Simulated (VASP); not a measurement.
# Zn2SeS (R3m) in VASP: G0W0 quasiparticle levels with PBEsol

Aim: the G0W0 quasiparticle levels of Zn2SeS with PBEsol.

All numbers are computed with VASP 6.6.1; they aren't measurements. Logs are shortened: lines on timing, memory, paths and dates and some standing lists are left out, and cuts for length are marked.

**1. Starting point**

It takes space group R3m (No. 160, trigonal). Conventional cell: a = 3.907 Å, b = 3.907 Å, c = 19.151 Å, α = 90.00°, β = 90.00°, γ = 120.00°. Se (site symmetry 3m) is surrounded by 4 Zn at 2.42 to 2.45 Å. Zn (site symmetry 3m) has 3 S at 2.37 Å and 1 Se at 2.45 Å as nearest neighbours. Zn (site symmetry 3m) has 1 S at 2.33 Å and 3 Se at 2.42 Å as nearest neighbours. Around S (site symmetry 3m) lie 4 Zn at 2.33 to 2.37 Å.

The cell comes from a database or a generator and needn't be the stable form of this composition.

**2. G0W0 quasiparticle levels, PBEsol**

POSCAR

```
Zn2SeS
1.0
    1.9537496344      1.1279978773      6.3836531570
   -1.9537496344      1.1279978773      6.3836531570
    0.0000000000     -2.2559957547      6.3836531570
Se Zn S
1 2 1
Direct
    0.6245269400      0.6245269400      0.6245269400
    0.4963773900      0.4963773900      0.4963773900
    0.0037438600      0.0037438600      0.0037438600
    0.1253508100      0.1253508100      0.1253508100
```

INCAR.step1

```
SYSTEM = Zn2SeS
ALGO = Normal ; EDIFF = 1E-8
ENCUT = 500 ; GGA = PS
ISMEAR = 0 ; KPAR = 4
LASPH = .True. ; LCHARG = .False.
LREAL = .False. ; LWAVE = .True.
NELM = 100 ; PREC = Accurate
SIGMA = 0.01
```

INCAR.step2

```
SYSTEM = Zn2SeS
ALGO = Exact ; EDIFF = 1E-8
ENCUT = 500 ; GGA = PS
ISMEAR = 0 ; ISTART = 1
KPAR = 4 ; LASPH = .True.
LCHARG = .False. ; LOPTICS = .True.
LREAL = .False. ; LWAVE = .True.
NBANDS = 370 ; NELM = 1
PREC = Accurate ; SIGMA = 0.01
```

INCAR.step3

```
SYSTEM = Zn2SeS
ALGO = EVGW0 ; EDIFF = 1E-8
ENCUT = 500 ; ENCUTGW = 150
GGA = PS ; ISMEAR = 0
ISTART = 1 ; KPAR = 4
LASPH = .True. ; LCHARG = .False.
LREAL = .False. ; LWAVE = .False.
NBANDS = 370 ; NBANDSGW = 26
NELMGW = 1 ; NOMEGA = 50
PREC = Accurate ; PRECFOCK = Fast
SIGMA = 0.01
```

KPOINTS

```
k-points
0
Gamma
  4 4 4
  0 0 0
```

Potentials or basis: VASP PAW PBE potentials, release 64 (Se_GW, Zn_GW, S_GW).

On the command line:

```bash
cat potpaw_PBE.64/Se_GW/POTCAR potpaw_PBE.64/Zn_GW/POTCAR potpaw_PBE.64/S_GW/POTCAR > POTCAR
cp INCAR.step1 INCAR
mpirun -np 4 vasp_std > vasp.out
cp INCAR.step2 INCAR
mpirun -np 4 vasp_std > vasp.out
cp INCAR.step3 INCAR
mpirun -np 4 vasp_std > vasp.out
```

OUTCAR:

```text
SYSTEM = Zn2SeS
   EDIFF = 1E-8
   ENCUT = 500
   ENCUTGW = 150
   GGA = PS
   ISMEAR = 0
   ISTART = 1
   LASPH = .True.
   LREAL = .False.
   NELMGW = 1
   PREC = Accurate
   PRECFOCK = Fast

 ion  position               nearest neighbor table
   1  0.625  0.625  0.625-   3 2.42   3 2.42   3 2.42   2 2.45
   2  0.496  0.496  0.496-   4 2.37   4 2.37   4 2.37   1 2.45
   3  0.004  0.004  0.004-   4 2.33   1 2.42   1 2.42   1 2.42
   4  0.125  0.125  0.125-   3 2.33   2 2.37   2 2.37   2 2.37

  LATTYP: Found a trigonal (rhomboedric) cell.
 ALAT       =     6.7705645609
 COS(alpha) =     0.8334601965

  Lattice vectors:

 A1 = (   1.9537496344,   1.1279978773,   6.3836531570)
 A2 = (  -1.9537496344,   1.1279978773,   6.3836531570)
 A3 = (   0.0000000000,  -2.2559957547,   6.3836531570)

Analysis of symmetry for initial positions (statically):
=====================================================================
 Subroutine PRICEL returns:
 Original cell was already a primitive cell.

 Routine SETGRP: Setting up the symmetry group for a
 trigonal (rhombohedral) supercell.

 Subroutine GETGRP returns: Found  6 space group operations
 (whereof  6 operations were pure point group operations)
 out of a pool of 12 trial point group operations.

The static configuration has the point symmetry C_3v.

Analysis of symmetry for dynamics (positions and initial velocities):
=====================================================================
 Subroutine PRICEL returns:
 Original cell was already a primitive cell.

 Routine SETGRP: Setting up the symmetry group for a
 trigonal (rhombohedral) supercell.

 Subroutine GETGRP returns: Found  6 space group operations
 (whereof  6 operations were pure point group operations)
 out of a pool of 12 trial point group operations.

The dynamic configuration has the point symmetry C_3v.

 Subroutine INISYM returns: Found  6 space group operations
 (whereof  6 operations are pure point group operations),
 and found     1 'primitive' translations

----------------------------------------------------------------------------------------

                                     Primitive cell

  volume of cell :      84.4107

  direct lattice vectors                    reciprocal lattice vectors
     1.953749634  1.127997877  6.383653157     0.255918154  0.147754415  0.052216705
    -1.953749634  1.127997877  6.383653157    -0.255918154  0.147754415  0.052216705
[... 48 lines left out ...]
  0.500000 -0.000000  0.000000      3.000000
  0.250000  0.250000  0.000000      6.000000
  0.500000  0.250000  0.000000     12.000000
 -0.250000  0.250000  0.000000      6.000000
  0.500000  0.500000  0.000000      3.000000
  0.250000  0.250000  0.250000      2.000000
  0.500000  0.250000  0.250000      6.000000
 -0.250000  0.250000  0.250000      6.000000
  0.500000  0.500000  0.250000      6.000000
 -0.250000  0.500000  0.250000      6.000000
  0.500000  0.500000  0.500000      1.000000
   k-points           NKPTS =     13   k-points in BZ     NKDIM =     64   number of bands    NBANDS=    370
   number of dos      NEDOS =    301   number of ions     NIONS =      4
   total plane-waves  NPLWV = 125000
   dimension x,y,z NGX =    50 NGY =   50 NGZ =   50
   dimension x,y,z NGXF=   100 NGYF=  100 NGZF=  100
   ions per type =               1   2   1
   NGX,Y,Z   is equivalent  to a cutoff of  12.28, 12.28, 12.28 a.u.
   NGXF,Y,Z  is equivalent  to a cutoff of  24.55, 24.55, 24.55 a.u.
 SYSTEM =  Zn2SeS
   PREC   = accura    normal or accurate (medium, high low for compatibility)
   ISTART =      1    job   : 0-new  1-cont  2-samecut
   ICHARG =      0    charge: 1-file 2-atom 10-const
   ISPIN  =      1    spin polarized calculation?
   LNONCOLLINEAR =      F non collinear calculations
   LSORBIT =      F    spin-orbit coupling
   LASPH  =      T    aspherical Exc in radial PAW
   ENCUT  =  500.0 eV  36.75 Ry    6.06 a.u.  12.34 12.34 12.34*2*pi/ulx,y,z
   NELM   =     60;   NELMIN=  2; NELMDL=  0     # of ELM steps
   EDIFF  = 0.1E-07   stopping-criterion for ELM
   LREAL  =      F    real-space projection
   EDIFFG = 0.1E-06   stopping-criterion for IOM
   NSW    =      0    number of steps for IOM
   IBRION =     -1    ionic relax: 0-MD 1-quasi-New 2-CG
   NFREE  =      0    steps in history (QN), initial steepest desc. (CG)
   ISIF   =      0    stress and relaxation
   ISYM   =      3    0-nonsym 1-usesym 2-fastsym
   POTIM  = 0.5000    time-step for ionic-motion
   TEBEG  =    0.0;   TEEND  =   0.0 temperature during run
   PSTRESS=    0.0 pullay stress
   NELECT =      36.0000    total number of electrons
   NUPDOWN=      -1.0000    fix difference up-down
   EMIN   =  10.00;   EMAX   =-10.00  energy-range for DOS
   EFERMI =   0.00;   METHOD = LEGACY
   ISMEAR =     0;   SIGMA  =   0.01  broadening in eV -4-tet -1-fermi 0-gaus
   EFERMI_NEDOS =   21; number of points for ismear=-14 and -15
   IALGO  =     38    algorithm
   IMIX   =      4    mixing-type and parameters
     AMIX     =   0.40;   BMIX     =  1.00
     AMIX_MAG =   1.60;   BMIX_MAG =  1.00
  volume/ion in A,a.u.               =      21.10       142.41
  Fermi-wavevector in a.u.,A,eV,Ry     =   1.232281  2.328673 20.660671  1.518516
  Thomas-Fermi vector in A             =   2.367057
   LORBIT       =      0    0 simple, 1 ext, 2 COOP (PROOUT), +10 PAW based schemes
   GGA     = PS    functional components
   LHFCALC =     T    Hartree Fock is set to
   PRECFOCK=fast      Normal, Fast or Accurate (Low or Medium for compatibility)
   ENCUT4O =  -1.0   cutoff for four orbital integrals eV
   NKREDX  =     1    reduce k-point grid by
   NKREDY  =     1    reduce k-point grid by
   NKREDZ  =     1    reduce k-point grid by
   AEXX    =    1.0000 exact exchange contribution
   HFSCREEN=    0.0000 screening length (either q_TF or 0.3 A-1)
   HFSCREENC=   0.0000 screening length for correlation (either q_TF or 0.3 A-1)
   ENCUTFOCK=  -1.0 apply spherical cutoff to Coloumb kernel
   IVDW    =     0    specifies the selected vdW correction
   LEPSILON=     F    determine dielectric tensor
   LRPA    =     F    only Hartree local field effects (RPA)
   LRPAFORCE           =     F    calculate RPA forces
   ENCUTGW             = 150.0    cutoff for response function in eV
   ENCUTGWSOFT         = 120.0    soft cutoff for Coulomb kernel in GW response function in eV
   ENCUTLF             =  -1.0    cutoff for local field effects
   NELMGW              =     1    number of iterations in solving QP/BSE equation
   NELMHF              =     1    number of iterations in the inner HF iteration
   NKREDLFX            =     1    NKREDLFY  =   1   NKREDLFZ  =   1
 non-spin polarized calculation
 Gauss-broadening in eV      SIGMA  =   0.01
  energy-cutoff  :      500.00
  volume of cell :       84.41
 maximum number of plane-waves:      2165
 NGX is ok and might be reduce to    50
  NGX = 28; NGY = 28; NGZ = 28
   NGX = 25   NGY = 25   NGZ = 25
 maximum number of plane-waves:       358

 QP shifts <psi_nk| G(iteration)W_0 |psi_nk>: iteration 1
 for sc-GW calculations column KS-energies equals QP-energies in previous step
 and V_xc(KS)=  KS-energies - (<T + V_ion + V_H > + <T+V_H+V_ion>^1  + <V_x>^1)

 k-point   1 :       0.0000    0.0000    0.0000
  band No.  KS-energies  QP-energies   sigma(KS)   V_xc(KS)     V^pw_x(r,r')   Z            occupation Imag(sigma)

      1     -10.3329     -10.8705     -13.4742     -12.6436     -20.4148       0.6473       2.0000       1.0810
      2      -9.4517     -10.0118     -14.1724     -13.3282     -20.8715       0.6634       2.0000       0.9649
      3      -3.6244      -5.2375     -21.9413     -19.5493     -30.5816       0.6744       2.0000       0.1830
      4      -3.6244      -5.2375     -21.9413     -19.5493     -30.5816       0.6744       2.0000       0.1830
      5      -3.5861      -5.1900     -21.9348     -19.5644     -30.5941       0.6766       2.0000       0.1830
      6      -3.4292      -5.0582     -22.1774     -19.7765     -30.9507       0.6785       2.0000       0.1798
[... 378 lines left out ...]
     25       9.7211      10.1205      -9.7748     -10.2957      -5.2138       0.7668       0.0000      -0.0978
     26       9.8787      10.3123     -10.1156     -10.6872      -5.4067       0.7584       0.0000      -0.1141
```

OUTCAR.step2:

```text
SYSTEM = Zn2SeS
   EDIFF = 1E-8
   ENCUT = 500
   GGA = PS
   ISMEAR = 0
[... 982 lines left out ...]
     0.00000    10.22120    10.22120     8.38672    -0.00000    -0.00000    -0.00000
     1.90240     9.21479     9.21479     5.26627    -0.00000    -0.00000    -0.00000
     3.80480     6.33437     6.33437     2.02251    -0.00000    -0.00000    -0.00000
     5.70720    -6.08652    -6.08652     0.79485    -0.00000     0.00000    -0.00000
     7.60961    -3.01651    -3.01651    -1.47319    -0.00000     0.00000     0.00000
     9.51201    -0.90323    -0.90323    -0.85815    -0.00000     0.00000     0.00000
[... 92 lines left out ...]
   186.43533     0.98543     0.98543     0.98589     0.00000     0.00000     0.00000
   188.33773     0.98576     0.98576     0.98622     0.00000     0.00000     0.00000
```

Run time: 17 min. Hardware: 4 MPI ranks of AMD EPYC 9R45 (Zen 5), shared host; peak memory 1.6 GiB.

What came out:

```
Band gap on the k mesh, mean-field level : 1.36 eV, direct
Quasiparticle gap                        : 2.63 eV
Least direct quasiparticle gap           : 2.63 eV
```

Caveat: the k mesh is coarse (spacing up to 0.47 Å⁻¹), so the values aren't converged; bands, screening cutoff and mesh are small and nothing is extrapolated, so the quasiparticle values aren't converged.
